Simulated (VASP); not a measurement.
## RbIO3: single point with LDA

Crystal: RbIO3.

```xyz
5
Lattice="3.2834 1.8956 2.5828 -3.2834 1.8956 2.5828 0.0000 -3.7913 2.5828" Properties=species:S:1:pos:R:3 pbc="T T T"
Rb    0.0000    0.0000    3.9954
I     0.0000    0.0000    0.0081
O    -1.8564    1.0718    1.7434
O     0.0000   -2.1436    1.7434
O     1.8564    1.0718    1.7434
```

The cell comes from a database or a generator and needn't be the stable form of this composition.

The cell isn't the ideal one: strain +0.030 along x and y, -0.015 along z, atoms carried along.

* Program: VASP 6.6.1
* Task: single point
* Functional: LDA
* Potentials or basis: VASP PAW LDA potentials, release 64 (Rb_sv, I, O)
* Cutoff: 520 eV
* k mesh: 6 × 6 × 6
* Occupations: gaussian, width 0.05 eV
* Spin: no spin polarisation
* Dipole correction: no
* Further INCAR settings: ALGO = Fast; EDIFF = 1e-06; NBANDS = 25

```json
{
  "Pressure": "-6.5 GPa",
  "Largest force": "0.830 eV/Å",
  "Band gap on the k mesh": "2.71 eV, direct"
}
```

Forces on the atoms (eV/Å):
```
Rb   0.000  0.000 -0.049
I    0.000  0.000 -0.748
O   -0.681  0.393  0.266
O    0.000 -0.787  0.266
O    0.681  0.393  0.266
```

Stress tensor (GPa, compression positive):
```
-7.71  0.00  0.00
 0.00 -7.71  0.00
 0.00  0.00 -3.99
```

Levels at points of the mesh, in eV from the valence-band top:
```tsv
k point	band 14	band 15	band 16	band 17	band 18	band 19	band 20	band 21
(0.00, 0.00, 0.00)	-1.12	-1.12	-0.96	-0.93	5.09	6.58	6.58	6.85
(0.50, 0.00, 0.00)	-1.21	-1.19	-0.90	-0.83	3.99	6.01	6.18	7.32
(0.50, 0.50, 0.00)	-1.17	-1.11	-0.49	-0.42	3.31	3.73	5.76	8.10
(0.50, 0.50, 0.50)	-0.79	-0.79	-0.35	0.00	2.71	2.71	3.66	8.68
```

Wall time 52 s on 1 thread of AMD EPYC 9R45 96-Core Processor (Zen 5), on a shared host, peak memory 0.19 GiB.

Caveat: spin-orbit coupling is left out, which moves the levels of the heavy elements. A k mesh can miss the band edges.
